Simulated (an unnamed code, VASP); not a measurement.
## Cross-check of TlBi2 between VASP and the unnamed code

Wanted: the spread between two codes on one cell, functional and k mesh. The cell comes out of the VASP series on this material, whose earlier steps may have relaxed, scaled or displaced it; both programs get it as it stands.

Main program and level: unnamed code; plane waves, with VASP 6.6.1 beside it; relaxation of cell and atoms at PBEsol with D3(BJ).

## (1) The structure

It takes space group P6/mmm (No. 191, hexagonal). Conventional cell: a = 5.506 Å, b = 5.506 Å, c = 3.310 Å, α = 90.00°, β = 90.00°, γ = 120.00°. Nearest to Bi lie 5 Bi at 3.18 to 3.31 Å and 6 Tl at 3.58 Å. Nearest to Tl lie 2 Tl at 3.31 Å and 12 Bi at 3.58 Å. Farther neighbours are not listed.

Structure file:

```cif
data_structure
_symmetry_space_group_name_H-M 'P6/mmm'
_symmetry_Int_Tables_number 191
_cell_length_a 5.5059
_cell_length_b 5.5059
_cell_length_c 3.3098
_cell_angle_alpha 90.000
_cell_angle_beta 90.000
_cell_angle_gamma 120.000
_cell_volume 86.89
loop_
_atom_site_label
_atom_site_type_symbol
_atom_site_symmetry_multiplicity
_atom_site_Wyckoff_symbol
_atom_site_fract_x
_atom_site_fract_y
_atom_site_fract_z
_atom_site_occupancy
Bi1 Bi 2 d 0.33333 0.66667 0.50000 1
Tl1 Tl 1 a 0.00000 0.00000 0.00000 1
```

## (2) the unnamed code: relaxation of cell and atoms, PBEsol with D3(BJ)

The unnamed code runs on its default PAW (the set named soft_2) files.

The relaxed volume is the usual yardstick between codes: its relative difference is about their pressure difference at one cell divided by the bulk modulus.

The input, input.yaml:

```yaml
crystal:
  lattice:
    - [5.5058660776, 0.0, 0.0]
    - [-2.7529330388, 4.7682198931, 0.0]
    - [0.0, 0.0, 3.3097812572]
  atoms:
    - { symbol: Bi, position: [0.3333333333, 0.6666666667, 0.5] }
    - { symbol: Bi, position: [0.6666666667, 0.3333333333, 0.5] }
    - { symbol: Tl, position: [0.0, 0.0, 0.0] }
hamiltonian:
  xc: pbesol
  pseudopotentials: { kind: paw }
  dispersion: d3bj
kpoints:
  mp_grid: { grid: [8, 8, 10] }
scf:
  occupations: { method: methfessel_paxton, width: 0.15 }
relax:
  f_tol: 0.01
  max_steps: 60
  cell: { stress_tol: 0.05 }
output:
  forces: true
  stress: true
```

Launch:

```
$ dft run input.yaml --threads 4 --pin off --max-ram 9216MiB --backend cpu --events-out ev --progress --plain --runs-dir out
```

Numbers of over 12 decimals in the logs are rounded to 6 here.

The log of the run:

```text
Engine: dft, aarch64-unknown-linux-gnu
Pseudopotentials: kind: paw
Pseudopotential: Bi, paw, valence charge 15, recommended cutoff 420 eV (normal), Bi.paw
Pseudopotential: Tl, paw, valence charge 13, recommended cutoff 420 eV (normal), Tl.paw
Functional definition: PBEsol
  exchange = pbesol_x
  correlation = pbesol_c
Crystal: 3 atoms, lattice volume = 86.892 Å³
Basis set: ecut = 420 eV, 1697 PW (Γ), exchange–correlation on 80×80×48 points (8 copies of the dense FFT grid, shifted against one another)
Bands: 26, of which v1, the nominal top of the filled ones, is band 22 counted from 1 (21 counted from 0)
Symmetry: 24 space group operations
Space group: P6/mmm (ITA 191), of the structure as read, at distance tolerance 4.4e-5 Å
k-points: 60 of 640
Non-local potential: Bi, projectors of the file, l = 0: 2, l = 1: 2, l = 2: 2, l = 3: 2
Non-local potential: Tl, projectors of the file, l = 0: 2, l = 1: 2, l = 2: 2, l = 3: 1
PAW form: soft (Blöchl's): semilocal exchange-correlation on the pseudo side does not see the compensation charge
PAW frozen core: Bi, regenerated for the run's functional, and the local potential with it (the file was generated under x = pbe(κ = 0.804, μ = 0.219515), c = pbe(β = 0.066725))
PAW frozen core: Tl, regenerated for the run's functional, and the local potential with it (the file was generated under x = pbe(κ = 0.804, μ = 0.219515), c = pbe(β = 0.066725))
PAW one-centre angular grid: Bi, 590 points (default); XC on 64 Gauss nodes
PAW one-centre angular grid: Tl, 590 points (default); XC on 64 Gauss nodes
Initial density: superposition of atomic densities (neutral atoms: chi_scale 0, normalization atom), corrected by the library's trained network
Initial wavefunctions: pseudopotential atomic-orbital guess
Functional: x = pbesol(κ = 0.804, μ = 0.123457), c = pbesol(β = 0.046)
SCF iter   1: F=—  HF=-35781.221638 eV  |F-HF|=—  |Δ(HF+E_count)|=         —  Δρ=2.26e-3  dr2=6.87e-3  ethr=1.77e-3  ⟨swp⟩=6.1  Hψ=7162  notcnv=0
preconditioner: auto → Kerker (q_TF=auto, 2.426 Å⁻¹)  [metal: Δε(μ)=0.052 eV  Ē_g=17.645 eV  σ=0.150 eV  W_gap=0.28  n_scr=26 (ndim 8)  ℏωp=26.1 eV  f_vac=0.000  D(μ)=1.62/eV (n_scr^D=6)]
SCF iter   2: F=—  HF=-35781.218708 eV  |F-HF|=—  |Δ(HF+E_count)|=   2.93e-3  S|Δr|=    0.00e0  Δρ=1.18e-3  dr2=2.11e-3  ethr=1.60e-5  ⟨swp⟩=2.5  Hψ=3015  notcnv=0
SCF iter   3: F=—  HF=-35781.218058 eV  |F-HF|=—  |Δ(HF+E_count)|=   6.50e-4  S|Δr|=    0.00e0  Δρ=3.25e-4  dr2=1.64e-4  ethr=4.92e-6  ⟨swp⟩=2.1  Hψ=2341  notcnv=0
SCF iter   4: F=—  HF=-35781.218022 eV  |F-HF|=—  |Δ(HF+E_count)|=   3.69e-5  S|Δr|=    0.00e0  Δρ=1.05e-4  dr2=2.03e-5  ethr=3.82e-7  ⟨swp⟩=2.7  Hψ=2576  notcnv=0
SCF iter   5: F=—  HF=-35781.218018 eV  |F-HF|=—  |Δ(HF+E_count)|=   3.57e-6  S|Δr|=    0.00e0  Δρ=3.05e-5  dr2=1.04e-6  ethr=4.73e-8  ⟨swp⟩=2.2  Hψ=2330  notcnv=0
SCF iter   6: F=-35781.218018 eV  HF=-35781.218018 eV  |F-HF|=1.11e-8  |Δ(HF+E_count)|=   4.18e-9  S|Δr|=    0.00e0  Δρ=7.49e-6  dr2=6.37e-8  ethr=2.33e-10  ⟨swp⟩=4.0  Hψ=6992  notcnv=0
SCF 1 converged in 6 iterations: F = -35781.218018 eV  dr2 = 6.37e-8
  greatest PAW one-centre occupation: 0.988 electrons in one spin orbital (limit 2), on the Bi atom at site 1 (counted from 0), in its partial waves of l = 2
relax step   1: F+E_penalty+E_count = -35781.21801792 eV  Δ(F+E_penalty+E_count) = +0.000e0 eV  max|allowed force component| = 1.480e-16 eV/Å  Δτ_max = 0.0000 Å  P = +0.049 GPa  Ω = 86.892 Å³  (6 SCF iters, dr2 threshold 1.00e-7 eV, accepted)
[...]
relax step   2: F+E_penalty+E_count = -35781.21800347 eV  Δ(F+E_penalty+E_count) = +1.445e-5 eV  max|allowed force component| = 4.441e-16 eV/Å  Δτ_max = 0.0000 Å  P = -0.022 GPa  Ω = 87.002 Å³  energy of the carried Pulay correction = -2.363e-5 eV  (4 SCF iters, dr2 threshold 6.49e-9 eV, accepted)
[...]
relax step   3: F+E_penalty+E_count = -35781.21802496 eV  Δ(F+E_penalty+E_count) = -2.149e-5 eV  max|allowed force component| = 3.577e-16 eV/Å  Δτ_max = 0.0000 Å  P = -0.023 GPa  Ω = 87.002 Å³  stress off target by 2.40e-2 GPa  SCF on the basis re-selected at this cell (its energy is not comparable with the rows above)  (5 SCF iters)
basis re-selected at this cell: Δ(F+E_penalty+E_count) = -2.149e-5 eV, ΔP = -0.000 GPa vs the last step (what re-selecting the basis moved, of the pressure what is left beyond the Pulay correction that the steps carried, after the strain that the cell walked since its last selection, with what the two solves' SCF thresholds leave and, on support functions, any second-order correction that the steps lacked; it is no m [...]
SCF converged after 5 iterations
Stability not checked: this state was not tested for a lower state beside it, because cold or Methfessel-Paxton smearing, or corrected tetrahedra, fill the levels in a way that the test cannot read (fill_not_monotonic; see scf.lower_state_search)
Free energy (F): -35781.218025 eV
Harris-Foulkes:  -35781.218025 eV  (|F-HF|=7.28e-12)
Internal energy: -35781.217630 eV  (E = F + TS)
E sigma→0 (E₀):  -35781.217926 eV
Entropy (-TS):   -0.000395 eV (-0.132 meV/atom)
Fermi energy:    11.900278 eV
--- Per-component energies (eV) ---
  E_band       = -133.828411
  E_kinetic    = 941.073455
  E_local      = -3613.503120  (includes V_loc(G=0)·N_el)
  E_nonlocal   = 1442.619720
  E_hartree    = 1187.795322
  E_xc         = -531.344914
  E_vxc        = -433.062056  (∫ρ·V_xc dr)
  E_paw        = -31035.531538  (= ΣΔE_a)
  E_vpaw       = -846.546183  (= ΣTr[D̂ρ^β])
  E_aug_tail   = -0.000900  (compensation charges beyond the density's cutoff)
  E_ewald      = -4171.049353
  E_disp       = -1.494072  (pairwise vdW)
  E_core_change = 0.217769  (= ΣΔE_core)
  E_smearing   = -0.000395  (= −TS)
  E_closure    = 0.000000  (closes the sum)
  Σ components = -35781.218025   (vs F -35781.218025, Δ=0.00e0)
--- Forces (eV/Å), atoms counted from 1 ---
  atom   1  Bi    -0.00000000     0.00000000    -0.00000000
  atom   2  Bi    -0.00000000    -0.00000000     0.00000000
  atom   3  Tl     0.00000000    -0.00000000     0.00000000
  max |Σ_I F_I| component: 7.40e-17 eV/Å
--- Stress (GPa, compression-positive) ---
       -0.023977       0.000000      -0.000000
        0.000000      -0.023977       0.000000
       -0.000000      -0.000000      -0.019762
  P = ⅓ Tr σ = -0.0226 GPa (-0.226 kbar)
--- Relaxed structure (2 steps of the walk, 2 accepted, 1 SCFs on fresh bases) ---
  F+E_penalty+E_count = -35781.21802496 eV   max|allowed force component| = 3.577e-16 eV/Å   (the final SCF, on the basis selected at the relaxed cell)
  cell:  # Å, volume = 87.0022 Å³
    - [5.508234, 0.0, 0.0]
    - [-2.754117, 4.770271, 0.0]
    - [0.0, 0.0, 3.311119]
  atoms:
    - { symbol: Bi, position: [0.333333, 0.666667, 0.5] }
    - { symbol: Bi, position: [0.666667, 0.333333, 0.5] }
    - { symbol: Tl, position: [0, 0, 0.0] }
```

It took 9 s on 4 threads of Arm Neoverse N1, shared host; peak memory 0.46 GiB.

## (3) VASP: relaxation of cell and atoms, PBEsol with D3(BJ)

The same cell, functional, mesh and smearing now go to VASP, with its own data sets and cutoff.

Lines of VASP's logs that name or quote its potential files are left out.

The input, INCAR:

```
SYSTEM = TlBi2
PREC = Accurate
ENCUT = 450
EDIFF = 1E-06
NELM = 100
ISMEAR = 1
SIGMA = 0.15
LREAL = .FALSE.
ALGO = Normal
GGA = PS
IVDW = 12
NBANDS = 27
LORBIT = 11
LWAVE = .FALSE.
LCHARG = .FALSE.
KPAR = 2
IBRION = 2
NSW = 50
ISIF = 3
EDIFFG = -0.004
```

The input, POSCAR:

```
TlBi2
1.0
    5.5058660776      0.0000000000      0.0000000000
   -2.7529330388      4.7682198931      0.0000000000
    0.0000000000      0.0000000000      3.3097812572
Bi Tl
2 1
Direct
    0.3333333333      0.6666666667      0.5000000000
    0.6666666667      0.3333333333      0.5000000000
    0.0000000000      0.0000000000      0.0000000000
```

The input, KPOINTS:

```
Automatic mesh
0
Gamma
8 8 10
0 0 0
```

Potentials, in the order of the species: Bi_d and Tl_d (PBE family, release 64).

Launch:

```
$ mpirun -np 2 vasp_std
```

The log of the run:

```text
[banner, memory and clock lines left out]
running    2 mpi-ranks, on    1 nodes
 distrk:  each k-point on    1 cores,    2 groups
 distr:  one band on    1 cores,    1 groups

 POSCAR found type information on POSCAR BiTl
 POSCAR found :  2 types and       3 ions
|                                                                             |
|               ----> ADVICE to this user running VASP <----                  |
|                                                                             |
|     You enforced a specific xc type in the INCAR file but a different       |
|     [... a line on the potential file left out ...]
|     I HOPE YOU KNOW WHAT YOU ARE DOING!                                     |
|                                                                             |

 LDA part: xc-table for (Slater+PW92), standard interpolation
 POSCAR, INCAR and KPOINTS ok, starting setup
 FFT: planning ... GRIDC
 FFT: planning ... GRID_SOFT
 FFT: planning ... GRID
 WAVECAR not read
 entering main loop
       N       E                     dE             d eps       ncg     rms          rms(c)
DAV:   1     0.408476295809E+03    0.40848E+03   -0.20979E+04  3248   0.168E+03
DAV:   2     0.237257664300E+02   -0.38475E+03   -0.37835E+03  3286   0.462E+02
DAV:   3    -0.100986811066E+02   -0.33824E+02   -0.33347E+02  3807   0.152E+02
DAV:   4    -0.112790022721E+02   -0.11803E+01   -0.11736E+01  3732   0.289E+01
DAV:   5    -0.113306383350E+02   -0.51636E-01   -0.51627E-01  4320   0.575E+00    0.274E+00
DAV:   6    -0.112892636417E+02    0.41375E-01   -0.91303E-02  3596   0.272E+00    0.188E+00
DAV:   7    -0.112807533059E+02    0.85103E-02   -0.40636E-02  3661   0.190E+00    0.618E-01
DAV:   8    -0.112801598419E+02    0.59346E-03   -0.44131E-03  3610   0.521E-01    0.425E-02
DAV:   9    -0.112801681012E+02   -0.82594E-05   -0.24765E-04  4202   0.959E-02    0.198E-02
DAV:  10    -0.112801682276E+02   -0.12640E-06   -0.35900E-05  4216   0.656E-02    0.794E-03
DAV:  11    -0.112801672255E+02    0.10021E-05   -0.30118E-06  2792   0.185E-02    0.224E-03
DAV:  12    -0.112801667882E+02    0.43735E-06   -0.11244E-06  1791   0.101E-02
   1 F= -.12775718E+02 E0= -.12775594E+02  d E =-.127757E+02
 curvature:   0.00 expect dE= 0.000E+00 dE for cont linesearch  0.000E+00
 trial: gam= 0.00000 g(F)=  0.187E-46 g(S)=  0.866E-04 ort = 0.000E+00 (trialstep = 0.100E+01)
 search vector abs. value=  0.866E-04
 bond charge predicted
       N       E                     dE             d eps       ncg     rms          rms(c)
DAV:   1    -0.112854972904E+02   -0.53301E-02   -0.55080E-02  3549   0.288E+00    0.245E-01
DAV:   2    -0.112836835739E+02    0.18137E-02   -0.36594E-03  3481   0.726E-01    0.950E-02
DAV:   3    -0.112833686555E+02    0.31492E-03   -0.13198E-03  3628   0.423E-01    0.395E-02
DAV:   4    -0.112833655297E+02    0.31258E-05   -0.78938E-05  3336   0.540E-02    0.572E-03
DAV:   5    -0.112833649575E+02    0.57225E-06   -0.19287E-05  4080   0.431E-02    0.747E-03
DAV:   6    -0.112833641989E+02    0.75858E-06   -0.12535E-06  1938   0.122E-02
   2 F= -.12775729E+02 E0= -.12775601E+02  d E =-.108970E-04
 trial-energy change:   -0.000011  1 .order   -0.000011   -0.000087    0.000064
 step:   0.5736(harm=  0.5736)  dis= 0.00000  next Energy=   -12.775743 (dE=-0.248E-04)
 bond charge predicted
       N       E                     dE             d eps       ncg     rms          rms(c)
DAV:   1    -0.112824064299E+02    0.95853E-03   -0.99667E-03  3534   0.122E+00    0.105E-01
DAV:   2    -0.112820710945E+02    0.33534E-03   -0.66892E-04  3475   0.310E-01    0.406E-02
DAV:   3    -0.112820145183E+02    0.56576E-04   -0.24032E-04  3620   0.181E-01    0.168E-02
DAV:   4    -0.112820174121E+02   -0.28938E-05   -0.14488E-05  2902   0.231E-02    0.246E-03
DAV:   5    -0.112820173915E+02    0.20590E-07   -0.39725E-06  2846   0.209E-02
   3 F= -.12775740E+02 E0= -.12775614E+02  d E =-.222249E-04
 curvature:  -0.29 expect dE=-0.114E-06 dE for cont linesearch -0.820E-07
 trial: gam=-0.05287 g(F)=  0.483E-46 g(S)=  0.396E-06 ort = 0.497E-05 (trialstep = 0.915E+00)
 search vector abs. value=  0.112E-06
 reached required accuracy - stopping structural energy minimisation
```

Parts of OUTCAR (step 3):

```text
ion  position               nearest neighbor table
   1  0.333  0.667  0.500-   2 3.18   2 3.18   2 3.18   3 3.58   3 3.58   3 3.58   3 3.58   3 3.58
                             3 3.58
   2  0.667  0.333  0.500-   1 3.18   1 3.18   1 3.18   3 3.58   3 3.58   3 3.58   3 3.58   3 3.58
                             3 3.58
   3  0.000  0.000  0.000-   1 3.58   2 3.58   1 3.58   2 3.58   2 3.58   2 3.58   1 3.58   1 3.58
                             2 3.58   2 3.58   1 3.58   1 3.58

  LATTYP: Found a hexagonal cell.
 ALAT       =     5.5058660776
 C/A-ratio  =     0.6011372617

 Subroutine GETGRP returns: Found 24 space group operations
 (whereof 24 operations were pure point group operations)

The static configuration has the point symmetry D_6h.

 Found     60 irreducible k-points:

   k-points           NKPTS =     60   k-points in BZ     NKDIM =     60   number of bands    NBANDS=     27

   dimension x,y,z NGX =    40 NGY =   40 NGZ =   24
   dimension x,y,z NGXF=    80 NGYF=   80 NGZF=   48

   ENCUT  =  450.0 eV  33.07 Ry    5.75 a.u.   9.52  9.52  5.72*2*pi/ulx,y,z

   NELECT =      43.0000    total number of electrons

 k-points in reciprocal lattice and weights: Automatic mesh
   0.00000000  0.00000000  0.00000000       0.002
   0.12500000  0.00000000  0.00000000       0.009
   0.25000000  0.00000000  0.00000000       0.009
   0.37500000  0.00000000  0.00000000       0.009
   0.50000000  0.00000000  0.00000000       0.005
   0.12500000  0.12500000  0.00000000       0.009
   0.25000000  0.12500000  0.00000000       0.019
   0.37500000  0.12500000  0.00000000       0.019
   0.25000000  0.25000000  0.00000000       0.009
[...]
0.25000000  0.25000000  0.50000000       0.009
   0.37500000  0.25000000  0.50000000       0.009

 Edisp (eV)   -1.49236

 average (electrostatic) potential at core
       1-102.8679       2-102.8679       3 -81.5323

 E-fermi :   7.8997

 k-point     1 :       0.0000    0.0000    0.0000
  band No.  band energies     occupation
    ...
     18       1.8581      2.00000
     19       4.4585      2.00000
     20       4.4585      2.00000
     21       5.7507      2.00000
     22       5.7507      2.00000
     23      10.1119     -0.00000
     24      13.8849      0.00000
     25      14.5675      0.00000
     26      15.2735      0.00000
     27      15.2735      0.00000

 k-point     2 :       0.1250    0.0000    0.0000
  band No.  band energies     occupation
    ...
     18       1.5909      2.00000
     19       4.0348      2.00000
     20       4.4105      2.00000
     21       6.3732      2.00000
     22       6.6732      2.00000
     23      10.2259     -0.00000
     24      13.6907      0.00000
     25      14.0698      0.00000
     26      14.6572      0.00000
     27      14.8729      0.00000

 k-point     3 :       0.2500    0.0000    0.0000
  band No.  band energies     occupation
    ...
     17      -2.4307      2.00000
     18       1.0183      2.00000
     19       3.4717      2.00000
     20       5.0094      2.00000
     21       7.5310      2.00278
     22       8.3695     -0.00009
     23      10.5528     -0.00000
     24      12.0208      0.00000
     25      13.2069      0.00000
     26      13.6979      0.00000
    ...

 Edisp (eV)   -1.49372

  Total       0.00134     0.00134     0.00459     0.00000     0.00000     0.00000
  in kB       0.02466     0.02466     0.08451     0.00000     0.00000     0.00000
  external pressure =        0.04 kB  Pullay stress =        0.00 kB

  energy-cutoff  :      450.00
  volume of cell :       86.99
      direct lattice vectors                 reciprocal lattice vectors
     5.508006163  0.000000000 -0.000000000     0.181553900  0.104820193 -0.000000000
    -2.754003081  4.770073261  0.000000000    -0.000000000  0.209640386  0.000000000
     0.000000000  0.000000000  3.311088482     0.000000000  0.000000000  0.302015487

 POSITION                                       TOTAL-FORCE (eV/Angst)
 -----------------------------------------------------------------------------------
     -0.00000      3.18005      1.65554        -0.000000      0.000000      0.000000
      2.75400      1.59002      1.65554         0.000000      0.000000     -0.000000
      0.00000      0.00000     -0.00000         0.000000      0.000000     -0.000000
 -----------------------------------------------------------------------------------
    total drift:                               -0.000000      0.000000      0.000000

  FREE ENERGIE OF THE ION-ELECTRON SYSTEM (eV)
  ---------------------------------------------------
  free  energy   TOTEN  =       -12.7757403955 eV

  energy  without entropy=      -12.7753620317  energy(sigma->0) =      -12.77561427

 reached required accuracy - stopping structural energy minimisation

 total charge
# of ion       s       p       d       tot
------------------------------------------
    1        1.540   1.336   9.922  12.797
    2        1.540   1.336   9.922  12.797
    3        1.211   0.356   9.645  11.212
--------------------------------------------------
tot          4.290   3.027  29.489  36.806

[... 3 further parts left out ...]
```

## (4) Differences

Known differences besides the PAW data sets themselves: both relaxations stop at a tolerance, which leaves soft axes loose, and VASP keeps its plane-wave basis; the cutoff is 420 eV in the unnamed code and 450 eV in VASP; the unnamed code makes its cores anew for this functional, VASP keeps those of its PBE data sets; VASP leaves aspherical gradient terms in its spheres out (LASPH is not set), the unnamed code keeps them; the unnamed code adds a Pulay correction to the stress that steers its cell, VASP none. Total energies have different zeros and are not compared.

The two programs side by side:

| quantity | unnamed code | VASP | difference |
| --- | --- | --- | --- |
| volume (Å³) | 87.00 | 86.99 | +0.01 % |
| edge a after relaxation, in the typed setting (Å) | 5.508 | 5.508 | +0.00 % |
| edge c after relaxation, in the typed setting (Å) | 3.311 | 3.311 | +0.00 % |

The walks stopped with -0.02 GPa left in the unnamed code and 0.00 GPa in VASP; each walk ends within a tolerance, so the volume difference is uncertain by about these residues over the bulk modulus, most in soft cells.

## (5) Outcome

| Property | Result |
| --- | --- |
| difference in volume (relaxation of cell and atoms, PBEsol with D3(BJ)) | 0.0092 % |

In words: The difference in volume is 0.0092 % (relaxation of cell and atoms, PBEsol with D3(BJ)), within the 1.2 % picked in this series as the mark of a large difference, as far as the stopping tolerances let one tell. Differences of this kind measure data sets and numerical settings, not the functional's error against experiment.

[Lines on the potential files, build, host, timing and source positions are cut from VASP's logs without a mark.]

[Logs are printed without paths, hosts, clocks, repeated set-up lines and the standing remarks that a program may print on its own settings, such as how far it seeks lower states.]

[Hosts, paths, dates, database ids (printed as entryN), source tags and the programs' standing remarks are cut or masked in the printed files.]
